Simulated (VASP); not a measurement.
# SmAu (Pm-3m) in VASP: single point with r2SCAN+U

Aim: the single point of SmAu with r2SCAN+U.

All numbers are computed with VASP 6.6.1; they aren't measurements. Logs are shortened: lines on timing, memory, paths and dates and some standing lists are left out, and cuts for length are marked.

### 1 The cell of the first run

The structure is cubic, space group Pm-3m (No. 221). Conventional cell: a = 3.625 Å, b = 3.625 Å, c = 3.625 Å, α = 90.00°, β = 90.00°, γ = 90.00°. Within 4.1 Å of Au (site symmetry m-3m) lie 8 Sm at 3.14 Å and 6 Au at 3.62 Å. Within 4.1 Å of Sm (site symmetry m-3m) lie 8 Au at 3.14 Å and 6 Sm at 3.62 Å.

### 2 Single point, r2SCAN+U, collinear spin, ferromagnetic start

POSCAR

```
SmAu
1.0
   -3.6246482800     -3.6246482800      0.0000000000
   -3.6246482800      3.6246482800      0.0000000000
    0.0000000000      0.0000000000     -3.6246482800
Au Sm
2 2
Direct
    0.0000000000      0.0000000000      0.0000000000
    0.5000000000      0.5000000000      0.0000000000
    0.0000000000      0.5000000000      0.5000000000
    0.5000000000      0.0000000000      0.5000000000
```

INCAR.step1

```
SYSTEM = SmAu
  ALGO = Normal
  EDIFF = 1E-4
  ENCUT = 520
  GGA = PE
  ISMEAR = -1
  ISPIN = 2
  LASPH = .True.
  LCHARG = .False.
  LDAU = .True.
  LDAUJ = 0 0
  LDAUL = -1 3
  LDAUTYPE = 2
  LDAUU = 0 4.14
  LMAXMIX = 6
  LREAL = .False.
  LWAVE = .True.
  MAGMOM = 0 0 5 5
  NBANDS = 39
  NELM = 150
  PREC = Accurate
  SIGMA = 0.1
```

INCAR.step2

```
SYSTEM = SmAu
  ALGO = Normal
  EDIFF = 1E-7
  ENCUT = 520
  ISIF = 2
  ISMEAR = -1
  ISPIN = 2
  ISTART = 1
  LASPH = .True.
  LCHARG = .False.
  LDAU = .True.
  LDAUJ = 0 0
  LDAUL = -1 3
  LDAUPRINT = 1
  LDAUTYPE = 2
  LDAUU = 0 4.14
  LMAXMIX = 6
  LMIXTAU = .True.
  LORBIT = 11
  LREAL = .False.
  LWAVE = .False.
  MAGMOM = 0 0 5 5
  METAGGA = R2SCAN
  NBANDS = 39
  NELM = 150
  PREC = Accurate
  SIGMA = 0.1
```

KPOINTS

```
k-points
0
Gamma
  5 5 7
  0 0 0
```

Potentials or basis: VASP PAW PBE potentials, release 64 (Au, Sm).

Run with:

```bash
$ cat potpaw_PBE.64/Au/POTCAR potpaw_PBE.64/Sm/POTCAR > POTCAR
$ cp INCAR.step1 INCAR
$ mpirun -np 1 vasp_std > vasp.out
$ cp INCAR.step2 INCAR
$ mpirun -np 1 vasp_std > vasp.out
```

OUTCAR:

```text
SYSTEM = SmAu
   EDIFF = 1E-7
   ENCUT = 520
   ISIF = 2
   ISMEAR = -1
   ISPIN = 2
   ISTART = 1
   LASPH = .True.
   LORBIT = 11
   LREAL = .False.
   METAGGA = R2SCAN
   NELM = 150
   PREC = Accurate

 ion  position               nearest neighbor table
   1  0.000  0.000  0.000-   3 3.14   4 3.14   3 3.14   4 3.14   3 3.14   3 3.14   4 3.14   4 3.14

   2  0.500  0.500  0.000-   3 3.14   4 3.14   3 3.14   4 3.14   4 3.14   4 3.14   3 3.14   3 3.14

   3  0.000  0.500  0.500-   1 3.14   2 3.14   1 3.14   2 3.14   1 3.14   1 3.14   2 3.14   2 3.14

   4  0.500  0.000  0.500-   1 3.14   2 3.14   1 3.14   2 3.14   2 3.14   2 3.14   1 3.14   1 3.14

  LATTYP: Found a simple tetragonal cell.
 ALAT       =     5.1260267564
 C/A-ratio  =     0.7071067812

  Lattice vectors:

 A1 = (  -3.6246482800,  -3.6246482800,   0.0000000000)
 A2 = (  -3.6246482800,   3.6246482800,   0.0000000000)
 A3 = (   0.0000000000,   0.0000000000,  -3.6246482800)

Analysis of symmetry for initial positions (statically):
=====================================================================
 Subroutine PRICEL returns following result:

  LATTYP: Found a simple cubic cell.
 ALAT       =     3.6246482800
[... 12 lines left out ...]
 Subroutine GETGRP returns: Found 16 space group operations
 (whereof 16 operations were pure point group operations)
 out of a pool of 16 trial point group operations.

The static configuration has the point symmetry D_4h.

Analysis of symmetry for dynamics (positions and initial velocities):
=====================================================================
 Subroutine PRICEL returns following result:

  LATTYP: Found a simple cubic cell.
 ALAT       =     3.6246482800
[... 12 lines left out ...]
 Subroutine GETGRP returns: Found 16 space group operations
 (whereof 16 operations were pure point group operations)
 out of a pool of 16 trial point group operations.

The dynamic configuration has the point symmetry D_4h.

Analysis of structural, dynamic, and magnetic symmetry:
=====================================================================
 Subroutine PRICEL returns following result:

  LATTYP: Found a simple cubic cell.
 ALAT       =     3.6246482800
[... 12 lines left out ...]
 Subroutine GETGRP returns: Found 16 space group operations
 (whereof 16 operations were pure point group operations)
 out of a pool of 16 trial point group operations.

The overall configuration has the point symmetry D_4h.

 Subroutine INISYM returns: Found 16 space group operations
 (whereof 16 operations are pure point group operations),
 and found     2 'primitive' translations

----------------------------------------------------------------------------------------

                                     Primitive cell

  volume of cell :      47.6209

  direct lattice vectors                    reciprocal lattice vectors
     0.000000000 -3.624648280  0.000000000     0.000000000 -0.275888837  0.000000000
    -3.624648280  0.000000000  0.000000000    -0.275888837  0.000000000  0.000000000
     0.000000000  0.000000000 -3.624648280     0.000000000  0.000000000 -0.275888837

  length of vectors
[... 159 lines left out ...]
  o =  0.9853  v =  0.0000 -0.0000  0.0000  0.0000  0.5598 -0.0000 -0.8286  0.0000  0.0000  0.0000  0.0000  0.0000  0.0000  0.0000      0.0000  0.0000  0.0000  0.0000  0.0000  0.0000  0.0000  0.0000  0.0000  0.0000  0.0000  0.0000  0.0000  0.0000
  o =  0.9867  v =  0.0000 -0.0000  0.0000 -0.0000  0.0000  1.0000 -0.0000  0.0000  0.0000  0.0000  0.0000  0.0000  0.0000  0.0000      0.0000  0.0000  0.0000  0.0000  0.0000  0.0000  0.0000  0.0000  0.0000  0.0000  0.0000  0.0000  0.0000  0.0000
  o =  0.9871  v =  0.0000 -1.0000  0.0000  0.0000 -0.0000 -0.0000  0.0000  0.0000  0.0000  0.0000  0.0000  0.0000  0.0000  0.0000      0.0000  0.0000  0.0000  0.0000  0.0000  0.0000  0.0000  0.0000  0.0000  0.0000  0.0000  0.0000  0.0000  0.0000
  o =  0.9875  v =  0.0000  0.0000 -0.0000  1.0000 -0.0000  0.0000  0.0000  0.0000  0.0000  0.0000  0.0000  0.0000  0.0000  0.0000      0.0000  0.0000  0.0000  0.0000  0.0000  0.0000  0.0000  0.0000  0.0000  0.0000  0.0000  0.0000  0.0000  0.0000

atom =   4  type =  2  l = 3

 onsite density matrix

spin component  1

  0.7215 -0.0000  0.3905 -0.0000 -0.0000 -0.0000  0.0000
 -0.0000  0.9871 -0.0000  0.0000 -0.0000 -0.0000 -0.0000
  0.3905 -0.0000  0.4073 -0.0000 -0.0000 -0.0000 -0.0000
 -0.0000  0.0000 -0.0000  0.9875  0.0000 -0.0000  0.0000
 -0.0000 -0.0000 -0.0000  0.0000  0.4073 -0.0000 -0.3905
 -0.0000 -0.0000 -0.0000 -0.0000 -0.0000  0.9867 -0.0000
  0.0000 -0.0000 -0.0000  0.0000 -0.3905 -0.0000  0.7215

spin component  2

  0.0021 -0.0000 -0.0007 -0.0000  0.0000  0.0000 -0.0000
 -0.0000  0.0040 -0.0000 -0.0000 -0.0000 -0.0000  0.0000
 -0.0007 -0.0000  0.0026  0.0000 -0.0000  0.0000  0.0000
 -0.0000 -0.0000  0.0000  0.0018 -0.0000 -0.0000  0.0000
  0.0000 -0.0000 -0.0000 -0.0000  0.0026  0.0000  0.0007
  0.0000 -0.0000  0.0000 -0.0000  0.0000  0.0024 -0.0000
 -0.0000  0.0000  0.0000  0.0000  0.0007 -0.0000  0.0021

 occupancies and eigenvectors

  o =  0.0016  v =  0.0000  0.0000  0.0000  0.0000  0.0000  0.0000  0.0000  0.0000 -0.0000  0.0000  0.0000 -0.5590 -0.0000  0.8292      0.0000  0.0000  0.0000  0.0000  0.0000  0.0000  0.0000  0.0000  0.0000  0.0000  0.0000  0.0000  0.0000  0.0000
  o =  0.0016  v =  0.0000  0.0000  0.0000  0.0000  0.0000  0.0000  0.0000 -0.8292 -0.0000 -0.5590  0.0000 -0.0000  0.0000  0.0000      0.0000  0.0000  0.0000  0.0000  0.0000  0.0000  0.0000  0.0000  0.0000  0.0000  0.0000  0.0000  0.0000  0.0000
  o =  0.0018  v =  0.0000  0.0000  0.0000  0.0000  0.0000  0.0000  0.0000 -0.0000  0.0000 -0.0000 -1.0000 -0.0000 -0.0000  0.0000      0.0000  0.0000  0.0000  0.0000  0.0000  0.0000  0.0000  0.0000  0.0000  0.0000  0.0000  0.0000  0.0000  0.0000
  o =  0.0024  v =  0.0000  0.0000  0.0000  0.0000  0.0000  0.0000  0.0000 -0.0000  0.0000 -0.0000  0.0000 -0.0000 -1.0000 -0.0000      0.0000  0.0000  0.0000  0.0000  0.0000  0.0000  0.0000  0.0000  0.0000  0.0000  0.0000  0.0000  0.0000  0.0000
  o =  0.0030  v =  0.0000  0.0000  0.0000  0.0000  0.0000  0.0000  0.0000  0.5590 -0.0000 -0.8292 -0.0000 -0.0009  0.0000 -0.0006      0.0000  0.0000  0.0000  0.0000  0.0000  0.0000  0.0000  0.0000  0.0000  0.0000  0.0000  0.0000  0.0000  0.0000
  o =  0.0030  v =  0.0000  0.0000  0.0000  0.0000  0.0000  0.0000  0.0000 -0.0006 -0.0000  0.0009 -0.0000 -0.8292  0.0000 -0.5590      0.0000  0.0000  0.0000  0.0000  0.0000  0.0000  0.0000  0.0000  0.0000  0.0000  0.0000  0.0000  0.0000  0.0000
  o =  0.0040  v =  0.0000  0.0000  0.0000  0.0000  0.0000  0.0000  0.0000 -0.0000  1.0000 -0.0000  0.0000 -0.0000 -0.0000  0.0000      0.0000  0.0000  0.0000  0.0000  0.0000  0.0000  0.0000  0.0000  0.0000  0.0000  0.0000  0.0000  0.0000  0.0000
  o =  0.1435  v = -0.5598 -0.0000  0.8286 -0.0000  0.0003 -0.0000  0.0002  0.0000  0.0000  0.0000  0.0000  0.0000  0.0000  0.0000      0.0000  0.0000  0.0000  0.0000  0.0000  0.0000  0.0000  0.0000  0.0000  0.0000  0.0000  0.0000  0.0000  0.0000
  o =  0.1435  v =  0.0002 -0.0000 -0.0003 -0.0000  0.8286  0.0000  0.5598  0.0000  0.0000  0.0000  0.0000  0.0000  0.0000  0.0000      0.0000  0.0000  0.0000  0.0000  0.0000  0.0000  0.0000  0.0000  0.0000  0.0000  0.0000  0.0000  0.0000  0.0000
  o =  0.9853  v =  0.8285 -0.0000  0.5598  0.0000  0.0087  0.0000 -0.0128  0.0000  0.0000  0.0000  0.0000  0.0000  0.0000  0.0000      0.0000  0.0000  0.0000  0.0000  0.0000  0.0000  0.0000  0.0000  0.0000  0.0000  0.0000  0.0000  0.0000  0.0000
  o =  0.9853  v =  0.0128 -0.0000  0.0087 -0.0000 -0.5598 -0.0000  0.8285  0.0000  0.0000  0.0000  0.0000  0.0000  0.0000  0.0000      0.0000  0.0000  0.0000  0.0000  0.0000  0.0000  0.0000  0.0000  0.0000  0.0000  0.0000  0.0000  0.0000  0.0000
  o =  0.9867  v = -0.0000  0.0000 -0.0000  0.0000 -0.0000  1.0000  0.0000  0.0000  0.0000  0.0000  0.0000  0.0000  0.0000  0.0000      0.0000  0.0000  0.0000  0.0000  0.0000  0.0000  0.0000  0.0000  0.0000  0.0000  0.0000  0.0000  0.0000  0.0000
  o =  0.9871  v = -0.0000 -1.0000 -0.0000 -0.0000  0.0000  0.0000 -0.0000  0.0000  0.0000  0.0000  0.0000  0.0000  0.0000  0.0000      0.0000  0.0000  0.0000  0.0000  0.0000  0.0000  0.0000  0.0000  0.0000  0.0000  0.0000  0.0000  0.0000  0.0000
  o =  0.9875  v = -0.0000 -0.0000 -0.0000  1.0000 -0.0000 -0.0000  0.0000  0.0000  0.0000  0.0000  0.0000  0.0000  0.0000  0.0000      0.0000  0.0000  0.0000  0.0000  0.0000  0.0000  0.0000  0.0000  0.0000  0.0000  0.0000  0.0000  0.0000  0.0000

 number of electron      53.9999980 magnetization      11.3336749

 Free energy of the ion-electron system (eV)
  ---------------------------------------------------
  ext. energy  EPLUGINS =         0.00000000
  ---------------------------------------------------
  free energy    TOTEN  =      -176.20600502 eV

  energy without entropy =     -176.02373233  energy(sigma->0) =     -176.11486868

 E-fermi :   6.1501     XC(G=0): -11.9385

 val. band max:        6.1302306374   @ k =   0.0000   0.0000   0.4286
 cond. band min:       6.1668480858   @ k =   0.4000   0.0000   0.2857
 fundamental gap:      0.0366174484
 Fermi energy:         6.1500791126

 spin component 1

 k-point     1 :       0.0000    0.0000    0.0000
  band No.  band energies     occupation
      1     -36.7038      1.00000
      2     -36.6391      1.00000
      3     -15.7122      1.00000
      4     -15.7122      1.00000
      5     -15.3864      1.00000
      6     -15.2916      1.00000
[... 997 lines left out ...]
     38       7.0498      0.00012
     39       7.8379      0.00000
 Fermi energy:         6.1500791126

 spin component 2

 k-point     1 :       0.0000    0.0000    0.0000
  band No.  band energies     occupation
      1     -33.8655      1.00000
      2     -33.7838      1.00000
      3     -13.7490      1.00000
      4     -13.7490      1.00000
      5     -13.3993      1.00000
      6     -13.2841      1.00000
[... 997 lines left out ...]
     38      11.1171      0.00000
     39      11.1653      0.00000

------------------------ aborting loop because EDIFF is reached ----------------------------------------

  FORCE on cell =-STRESS in cart. coord.  units (eV):
  Direction    XX          YY          ZZ          XY          YZ          ZX
  --------------------------------------------------------------------------------------
  -------------------------------------------------------------------------------------
  Total        2.3566290      2.3566290      2.4195437      0.0000000      0.0000000      0.0000000
  in kB       39.6437017     39.6437017     40.7020657      0.0000000      0.0000000      0.0000000
  external PRESSURE =      39.9964897 kB  Pullay stress =       0.0000000 kB

 VOLUME and BASIS-vectors are now :
 -----------------------------------------------------------------------------
  energy-cutoff  :      520.00
  volume of cell :       95.24
      direct lattice vectors                 reciprocal lattice vectors
    -3.624648280 -3.624648280  0.000000000    -0.137944419 -0.137944419  0.000000000
    -3.624648280  3.624648280  0.000000000    -0.137944419  0.137944419  0.000000000
     0.000000000  0.000000000 -3.624648280     0.000000000  0.000000000 -0.275888837

 POSITION                                       TOTAL-FORCE (eV/Angst)
 -----------------------------------------------------------------------------------
      0.00000      0.00000      0.00000        -0.000000      0.000000      0.000000
     -3.62465      0.00000      0.00000         0.000000     -0.000000     -0.000000
     -1.81232      1.81232     -1.81232        -0.000000     -0.000000     -0.000000
     -1.81232     -1.81232     -1.81232         0.000000     -0.000000      0.000000
 -----------------------------------------------------------------------------------
    total drift:                               -0.000000      0.000000      0.000000

  FREE ENERGIE OF THE ION-ELECTRON SYSTEM (eV)
  ---------------------------------------------------
  free  energy   TOTEN  =      -176.2060050177 eV

  energy  without entropy=     -176.0237323344  energy(sigma->0) =     -176.11486868

 total charge

# of ion       s       p       d       f       tot
--------------------------------------------------
    1        0.790   0.333   8.656   0.000   9.778
    2        0.790   0.333   8.656   0.000   9.778
    3        2.070   5.685   0.514   5.230  13.499
    4        2.070   5.685   0.514   5.230  13.499
--------------------------------------------------
tot          5.720  12.035  18.339  10.460  46.554

 magnetization (x)

# of ion       s       p       d       f       tot
--------------------------------------------------
    1       -0.016   0.045  -0.008   0.000   0.021
    2       -0.016   0.045  -0.008   0.000   0.021
    3       -0.018  -0.140   0.131   5.196   5.169
    4       -0.018  -0.140   0.131   5.196   5.169
--------------------------------------------------
tot         -0.069  -0.190   0.246  10.392  10.380
```

It took 16 min on 1 thread of Intel Xeon 6975P-C (Granite Rapids), shared host; peak memory 0.36 GiB.

What came out:

* Free energy: -176.2060 eV
* Pressure: 4.0 GPa
* Net moment: 11.33 μB per cell
* Site moments: Au +0.02; Sm +5.17 μB
* Valence electrons inside the program's atomic spheres: Au 9.78; Sm 13.50

Eigenvalues of the final occupation matrices:
| site | spin | trace | eigenvalues |
| --- | --- | --- | --- |
| site 3 f | 1 | 5.22 | 0.14 0.14 0.99 0.99 0.99 0.99 0.99 |
| site 3 f | 2 | 0.02 | 0.00 0.00 0.00 0.00 0.00 0.00 0.00 |
| site 4 f | 1 | 5.22 | 0.14 0.14 0.99 0.99 0.99 0.99 0.99 |
| site 4 f | 2 | 0.02 | 0.00 0.00 0.00 0.00 0.00 0.00 0.00 |

Caveat: the magnetic or orbital state may not be the lowest; the highest band is partly filled, so the run has too few bands; the cell stands under pressure; the PAW data sets were made with another functional, which shifts forces and pressure a little; spin-orbit coupling is left out, which moves the levels of the heavy elements. The state reached can hang on the start; a lower one may exist.
